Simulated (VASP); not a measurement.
A run of VASP 6.6.1 is set up as follows.

File INCAR:

```
SYSTEM = Na8Au3
PREC = Accurate
ENCUT = 520
EDIFF = 1E-6
ISMEAR = 0
SIGMA = 0.1
LREAL = .False.
LASPH = .True.
NELM = 80
ALGO = Fast
ISIF = 2
LWAVE = .False.
LCHARG = .False.
GGA = PE
NBANDS = 56
```

KPOINTS

```
regular mesh
0
Gamma
  2 3 3
  0 0 0
```

Contents of POSCAR:

```
Na8Au3
1.0
    0.0000000000     -0.0000007400     11.2099220000
    3.7642150000     -3.7642151900      2.8024802500
    3.7642150000      3.7642151900     -2.8024802500
Au Na
3 8
Direct
    0.1288167883     -0.0103522369      0.0124304923
    0.6226421106      0.0116994559     -0.0105260373
    0.8756184806      0.0020048472      0.0019983779
    0.3342353910      0.4982614992      0.8447255512
    0.0883723899      0.1512356498      0.5127099537
    0.1654696555      0.4925067798      0.1683303403
    0.4159223654      0.8441962836      0.5014906658
    0.8355367331      0.5009144596      0.8364185567
    0.5850175726      0.1659403925      0.4913076659
    0.6618571859      0.5123683745      0.1496073628
    0.9158026866      0.8358466850      0.5012700844
```

Potentials or basis: VASP PAW PBE potentials, release 64 (Au, Na_pv).

Command:

```bash
$ cat potpaw_PBE.64/Au/POTCAR potpaw_PBE.64/Na_pv/POTCAR > POTCAR
$ mpirun -np 1 vasp_std > vasp.out
```

(1) Estimate the band gap on the k mesh.

(2) Predict the pressure.

(3) What does it give for the largest force?

Results:

(1) none (metal or under the smearing width).

(2) -0.3 GPa.

(3) 0.017 eV/Å.

Caveat: the k mesh is coarse (spacing up to 0.39 Å⁻¹), so the values aren't converged.

Time and hardware: the PBE single point behind this (11 atoms in its input) took 2.1 min of wall time on one MPI rank of Intel Xeon 6975P-C (Granite Rapids). The host was shared with other jobs.
